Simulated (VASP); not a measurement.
# Nb in VASP: single point with PBE

Aim: the single point of Nb with PBE.

All numbers are computed with VASP 6.6.1; they aren't measurements. Logs are shortened: lines on timing, memory, paths and dates and some standing lists are left out, and cuts for length are marked.

### Step 1. The cell of the first run

The cell holds a slab with vacuum, 8 atoms: a = 3.328 Å, b = 3.328 Å, c = 25.648 Å, α = 90.00°, β = 90.00°, γ = 90.00°.

### Step 2. Single point, PBE

File INCAR:

```
PREC     = Accurate       # precision mode
ENCUT    = 520            # plane-wave cutoff, eV
EDIFF    = 1E-7           # SCF threshold, eV
ISMEAR   = -1             # smearing method
SIGMA    = 0.05           # smearing width, eV
LREAL    = F              # projectors in reciprocal space
LASPH    = T              # aspherical terms in the spheres
NELM     = 100            # most SCF steps
ALGO     = Normal         # electronic algorithm
ISIF     = 2              # what is computed and relaxed
LWAVE    = F              # write WAVECAR
LCHARG   = T              # write CHGCAR
GGA      = PE             # functional
LELF     = T              # ELF
LVHAR    = T            
NBANDS   = 62             # bands
```

File KPOINTS:

```
regular mesh
0
Gamma
  12 12 1
```

File POSCAR:

```
Nb
1.0
    3.3279000000      0.0000000000      0.0000000000
    0.0000000000      3.3279000000      0.0000000000
    0.0000000000      0.0000000000     25.6476500000
Nb
8
Direct
    1.0000000000      1.0000000000      0.7179269835
    0.5000000000      0.5000000000      0.6623514542
    1.0000000000      1.0000000000      0.5979128310
    0.5000000000      0.5000000000      0.5324386440
    1.0000000000      1.0000000000      0.4675613560
    0.5000000000      0.5000000000      0.4020871690
    1.0000000000      1.0000000000      0.3376485458
    0.5000000000      0.5000000000      0.2820730165
```

Potentials or basis: VASP PAW PBE potentials, release 64 (Nb_sv).

Launch:

```sh
> cat potpaw_PBE.64/Nb_sv/POTCAR > POTCAR
> mpirun -np 1 vasp_std > vasp.out
```

OUTCAR:

```text
PREC = Accurate
   ENCUT = 520
   EDIFF = 1E-7
   ISMEAR = -1
   LREAL = F
   LASPH = T
   NELM = 100
   ISIF = 2
   GGA = PE

 ion  position               nearest neighbor table
   1  0.000  0.000  0.718-   2 2.75   2 2.75   2 2.75   2 2.75
   2  0.500  0.500  0.662-   1 2.75   1 2.75   1 2.75   1 2.75   3 2.88   3 2.88   3 2.88   3 2.88

   3  0.000  0.000  0.598-   2 2.88   2 2.88   2 2.88   2 2.88   4 2.89   4 2.89   4 2.89   4 2.89

   4  0.500  0.500  0.532-   5 2.88   5 2.88   5 2.88   5 2.88   3 2.89   3 2.89   3 2.89   3 2.89

   5  0.000  0.000  0.468-   4 2.88   4 2.88   4 2.88   4 2.88   6 2.89   6 2.89   6 2.89   6 2.89

   6  0.500  0.500  0.402-   7 2.88   7 2.88   7 2.88   7 2.88   5 2.89   5 2.89   5 2.89   5 2.89

   7  0.000  0.000  0.338-   8 2.75   8 2.75   8 2.75   8 2.75   6 2.88   6 2.88   6 2.88   6 2.88

   8  0.500  0.500  0.282-   7 2.75   7 2.75   7 2.75   7 2.75

  LATTYP: Found a simple tetragonal cell.
 ALAT       =     3.3279000000
 C/A-ratio  =     7.7068571772

  Lattice vectors:

 A1 = (   3.3279000000,   0.0000000000,   0.0000000000)
 A2 = (   0.0000000000,   3.3279000000,   0.0000000000)
 A3 = (   0.0000000000,   0.0000000000,  25.6476500000)

Analysis of symmetry for initial positions (statically):
=====================================================================
 Subroutine PRICEL returns:
 Original cell was already a primitive cell.

 Routine SETGRP: Setting up the symmetry group for a
 simple tetragonal supercell.

 Subroutine GETGRP returns: Found 16 space group operations
 (whereof  8 operations were pure point group operations)
 out of a pool of 16 trial point group operations.

The static configuration has the point symmetry C_4v.
 The point group associated with its full space group is D_4h.

Analysis of symmetry for dynamics (positions and initial velocities):
=====================================================================
 Subroutine PRICEL returns:
 Original cell was already a primitive cell.

 Routine SETGRP: Setting up the symmetry group for a
 simple tetragonal supercell.

 Subroutine GETGRP returns: Found 16 space group operations
 (whereof  8 operations were pure point group operations)
 out of a pool of 16 trial point group operations.

The dynamic configuration has the point symmetry C_4v.
 The point group associated with its full space group is D_4h.

 Subroutine INISYM returns: Found 16 space group operations
 (whereof  8 operations are pure point group operations),
 and found     1 'primitive' translations

----------------------------------------------------------------------------------------

                                     Primitive cell

  volume of cell :     284.0456

  direct lattice vectors                    reciprocal lattice vectors
     3.327900000  0.000000000  0.000000000     0.300489798  0.000000000  0.000000000
     0.000000000  3.327900000  0.000000000     0.000000000  0.300489798  0.000000000
     0.000000000  0.000000000 25.647650000     0.000000000  0.000000000  0.038989927

  length of vectors
     3.327900000  3.327900000 25.647650000     0.300489798  0.300489798  0.038989927

  position of ions in fractional coordinates (direct lattice)
     0.000000000  0.000000000  0.717926983
     0.500000000  0.500000000  0.662351454
     0.000000000  0.000000000  0.597912831
     0.500000000  0.500000000  0.532438644
     0.000000000  0.000000000  0.467561356
     0.500000000  0.500000000  0.402087169
     0.000000000  0.000000000  0.337648546
     0.500000000  0.500000000  0.282073017

  ion indices of the primitive-cell ions
   primitive index   ion index
                 1           1
                 2           2
                 3           3
                 4           4
                 5           5
                 6           6
                 7           7
                 8           8

----------------------------------------------------------------------------------------

 KPOINTS: regular mesh

Automatic generation of k-mesh.
 Grid dimensions read from file:
 generate k-points for:   12   12    1

 Generating k-lattice:

  Cartesian coordinates                     Fractional coordinates (reciprocal lattice)
     0.025040817  0.000000000  0.000000000     0.083333333  0.000000000  0.000000000
     0.000000000  0.025040817  0.000000000     0.000000000  0.083333333  0.000000000
     0.000000000  0.000000000  0.038989927     0.000000000  0.000000000  1.000000000

  Length of vectors
     0.025040817  0.025040817  0.038989927

  Shift w.r.t. Gamma in fractional coordinates (k-lattice)
     0.000000000  0.000000000  0.000000000

 Subroutine IBZKPT returns following result:
 ===========================================

 Found     28 irreducible k-points:

 Following reciprocal coordinates:
            Coordinates               Weight
  0.000000  0.000000  0.000000      1.000000
  0.083333  0.000000  0.000000      4.000000
  0.166667  0.000000  0.000000      4.000000
  0.250000  0.000000  0.000000      4.000000
  0.333333  0.000000  0.000000      4.000000
  0.416667  0.000000  0.000000      4.000000
[... 16 lines left out ...]
  0.333333  0.333333  0.000000      4.000000
  0.416667  0.333333  0.000000      8.000000
 [... further k-points ...]
   k-points           NKPTS =     28   k-points in BZ     NKDIM =     28   number of bands    NBANDS=     62
   number of dos      NEDOS =    301   number of ions     NIONS =      8
   total plane-waves  NPLWV = 150528
   dimension x,y,z NGX =    28 NGY =   28 NGZ =  192
   dimension x,y,z NGXF=    56 NGYF=   56 NGZF=  384
   ions per type =               8
   NGX,Y,Z   is equivalent  to a cutoff of  13.99, 13.99, 12.45 a.u.
   NGXF,Y,Z  is equivalent  to a cutoff of  27.97, 27.97, 24.89 a.u.
 SYSTEM =  unknown system
   PREC   = accura    normal or accurate (medium, high low for compatibility)
   ISTART =      0    job   : 0-new  1-cont  2-samecut
   ICHARG =      2    charge: 1-file 2-atom 10-const
   ISPIN  =      1    spin polarized calculation?
   LNONCOLLINEAR =      F non collinear calculations
   LSORBIT =      F    spin-orbit coupling
   LASPH  =      T    aspherical Exc in radial PAW
   ENCUT  =  520.0 eV  38.22 Ry    6.18 a.u.   6.19  6.19 47.69*2*pi/ulx,y,z
   NELM   =    100;   NELMIN=  2; NELMDL= -5     # of ELM steps
   EDIFF  = 0.1E-06   stopping-criterion for ELM
   LREAL  =      F    real-space projection
   EDIFFG = 0.1E-05   stopping-criterion for IOM
   NSW    =      0    number of steps for IOM
   IBRION =     -1    ionic relax: 0-MD 1-quasi-New 2-CG
   NFREE  =      0    steps in history (QN), initial steepest desc. (CG)
   ISIF   =      2    stress and relaxation
   ISYM   =      2    0-nonsym 1-usesym 2-fastsym
   POTIM  = 0.5000    time-step for ionic-motion
   TEBEG  =    0.0;   TEEND  =   0.0 temperature during run
   PSTRESS=    0.0 pullay stress
   NELECT =     104.0000    total number of electrons
   NUPDOWN=      -1.0000    fix difference up-down
   EMIN   =  10.00;   EMAX   =-10.00  energy-range for DOS
   EFERMI =   0.00;   METHOD = LEGACY
   ISMEAR =    -1;   SIGMA  =   0.05  broadening in eV -4-tet -1-fermi 0-gaus
   EFERMI_NEDOS =   21; number of points for ismear=-14 and -15
   IALGO  =     38    algorithm
   IMIX   =      4    mixing-type and parameters
     AMIX     =   0.40;   BMIX     =  1.00
     AMIX_MAG =   1.60;   BMIX_MAG =  1.00
  volume/ion in A,a.u.               =      35.51       239.60
  Fermi-wavevector in a.u.,A,eV,Ry     =   1.171179  2.213207 18.662567  1.371660
  Thomas-Fermi vector in A             =   2.307626
   LORBIT       =      0    0 simple, 1 ext, 2 COOP (PROOUT), +10 PAW based schemes
   GGA     = PE    functional components
   LHFCALC =     F    Hartree Fock is set to
   AEXX    =    0.0000 exact exchange contribution
   IVDW    =     0    specifies the selected vdW correction
   LEPSILON=     F    determine dielectric tensor
   LRPA    =     F    only Hartree local field effects (RPA)
 non-spin polarized calculation
  energy-cutoff  :      520.00
  volume of cell :      284.05
 maximum number of plane-waves:      7720
 NGX is ok and might be reduce to    28
   NGX = 13   NGY = 13   NGZ = 95

 number of electron     103.9999998 magnetization

 Free energy of the ion-electron system (eV)
  ---------------------------------------------------
  ext. energy  EPLUGINS =         0.00000000
  ---------------------------------------------------
  free energy    TOTEN  =       -78.57780963 eV

  energy without entropy =      -78.50413850  energy(sigma->0) =      -78.54097407

 E-fermi :   4.0973     XC(G=0):  -7.2160

 val. band max:        4.0961732161   @ k =   0.4167   0.3333   0.0000
 cond. band min:       4.0979212463   @ k =   0.4167   0.2500   0.0000
 fundamental gap:      0.0017480302
 Fermi energy:         4.0973161583

 k-point     1 :       0.0000    0.0000    0.0000
  band No.  band energies     occupation
      1     -50.8208      2.00000
      2     -50.8208      2.00000
      3     -50.3492      2.00000
      4     -50.3127      2.00000
      5     -50.1600      2.00000
      6     -50.0436      2.00000
[... 54 lines left out ...]
     61       5.1894      0.00000
     62       5.8701      0.00000

 k-point     2 :       0.0833    0.0000    0.0000
  band No.  band energies     occupation
      1     -50.8174      2.00000
      2     -50.8174      2.00000
      3     -50.3434      2.00000
      4     -50.3087      2.00000
      5     -50.1583      2.00000
      6     -50.0452      2.00000
[... 54 lines left out ...]
     61       5.4805      0.00000
     62       5.8743      0.00000

 k-point     3 :       0.1667    0.0000    0.0000
  band No.  band energies     occupation
      1     -50.8081      2.00000
      2     -50.8081      2.00000
      3     -50.3267      2.00000
      4     -50.2974      2.00000
      5     -50.1531      2.00000
      6     -50.0498      2.00000
[... 1354 lines left out ...]
     61       6.6436      0.00000
     62       7.0701      0.00000

 k-point    24 :       0.4167    0.3333    0.0000
  band No.  band energies     occupation
      1     -50.7576      2.00000
      2     -50.7576      2.00000
      3     -50.2253      2.00000
      4     -50.2236      2.00000
      5     -50.1008      2.00000
      6     -50.0787      2.00000
[... 54 lines left out ...]
     61       6.7397      0.00000
     62       7.0612      0.00000

 [... further k-points ...]

------------------------ aborting loop because EDIFF is reached ----------------------------------------

  FORCE on cell =-STRESS in cart. coord.  units (eV):
  Direction    XX          YY          ZZ          XY          YZ          ZX
  --------------------------------------------------------------------------------------
  -------------------------------------------------------------------------------------
  Total       -2.4654433     -2.4654433     -1.3686783      0.0000000      0.0000000      0.0000000
  in kB      -13.9064885    -13.9064885     -7.7201166      0.0000000      0.0000000      0.0000000
  external PRESSURE =     -11.8443645 kB  Pullay stress =       0.0000000 kB

 VOLUME and BASIS-vectors are now :
 -----------------------------------------------------------------------------
  energy-cutoff  :      520.00
  volume of cell :      284.05
      direct lattice vectors                 reciprocal lattice vectors
     3.327900000  0.000000000  0.000000000     0.300489798  0.000000000  0.000000000
     0.000000000  3.327900000  0.000000000     0.000000000  0.300489798  0.000000000
     0.000000000  0.000000000 25.647650000     0.000000000  0.000000000  0.038989927

 POSITION                                       TOTAL-FORCE (eV/Angst)
 -----------------------------------------------------------------------------------
      0.00000      0.00000     18.41314         0.000000     -0.000000     -0.024325
      1.66395      1.66395     16.98776         0.000000     -0.000000     -0.013649
      0.00000      0.00000     15.33506         0.000000     -0.000000      0.011694
      1.66395      1.66395     13.65580         0.000000     -0.000000     -0.569343
      0.00000      0.00000     11.99185         0.000000      0.000000      0.569343
      1.66395      1.66395     10.31259         0.000000      0.000000     -0.011694
      0.00000      0.00000      8.65989         0.000000      0.000000      0.013649
      1.66395      1.66395      7.23451         0.000000      0.000000      0.024325
 -----------------------------------------------------------------------------------
    total drift:                                0.000000      0.000000      0.000000

  FREE ENERGIE OF THE ION-ELECTRON SYSTEM (eV)
  ---------------------------------------------------
  free  energy   TOTEN  =       -78.5778096339 eV

  energy  without entropy=      -78.5041385002  energy(sigma->0) =      -78.54097407
```

Run time: 11 min. Hardware: 1 thread of Intel Xeon 6975P-C (Granite Rapids), shared host; peak memory 0.57 GiB.

Results:

```yaml
Free_energy: -78.5778 eV
Largest_force: 0.569 eV/Å
Band_gap_on_the_k_mesh: zero (bands 52 and 53 overlap by 0.84 eV)
```

Forces in eV/Å, atoms in the order of the input:
```
Nb   0.000  0.000 -0.024
Nb   0.000  0.000 -0.014
Nb   0.000  0.000  0.012
Nb   0.000  0.000 -0.569
Nb   0.000  0.000  0.569
Nb   0.000  0.000 -0.012
Nb   0.000  0.000  0.014
Nb   0.000  0.000  0.024
```

Levels at points of the mesh, in eV from the Fermi level:
| k point | band 48 | band 49 | band 50 | band 51 | band 52 | band 53 | band 54 | band 55 | band 56 | band 57 |
| --- | --- | --- | --- | --- | --- | --- | --- | --- | --- | --- |
| (0.00, 0.00, 0.00) | 0.16 | 0.16 | 0.27 | 0.27 | 0.30 | 0.30 | 0.42 | 0.42 | 0.57 | 0.57 |
| (0.50, 0.00, 0.00) | -0.95 | -0.51 | -0.51 | -0.04 | -0.04 | 0.53 | 0.53 | 0.87 | 0.87 | 1.41 |
| (0.50, 0.50, 0.00) | -1.20 | -0.82 | -0.82 | -0.06 | -0.06 | 1.05 | 1.05 | 2.09 | 2.09 | 2.44 |
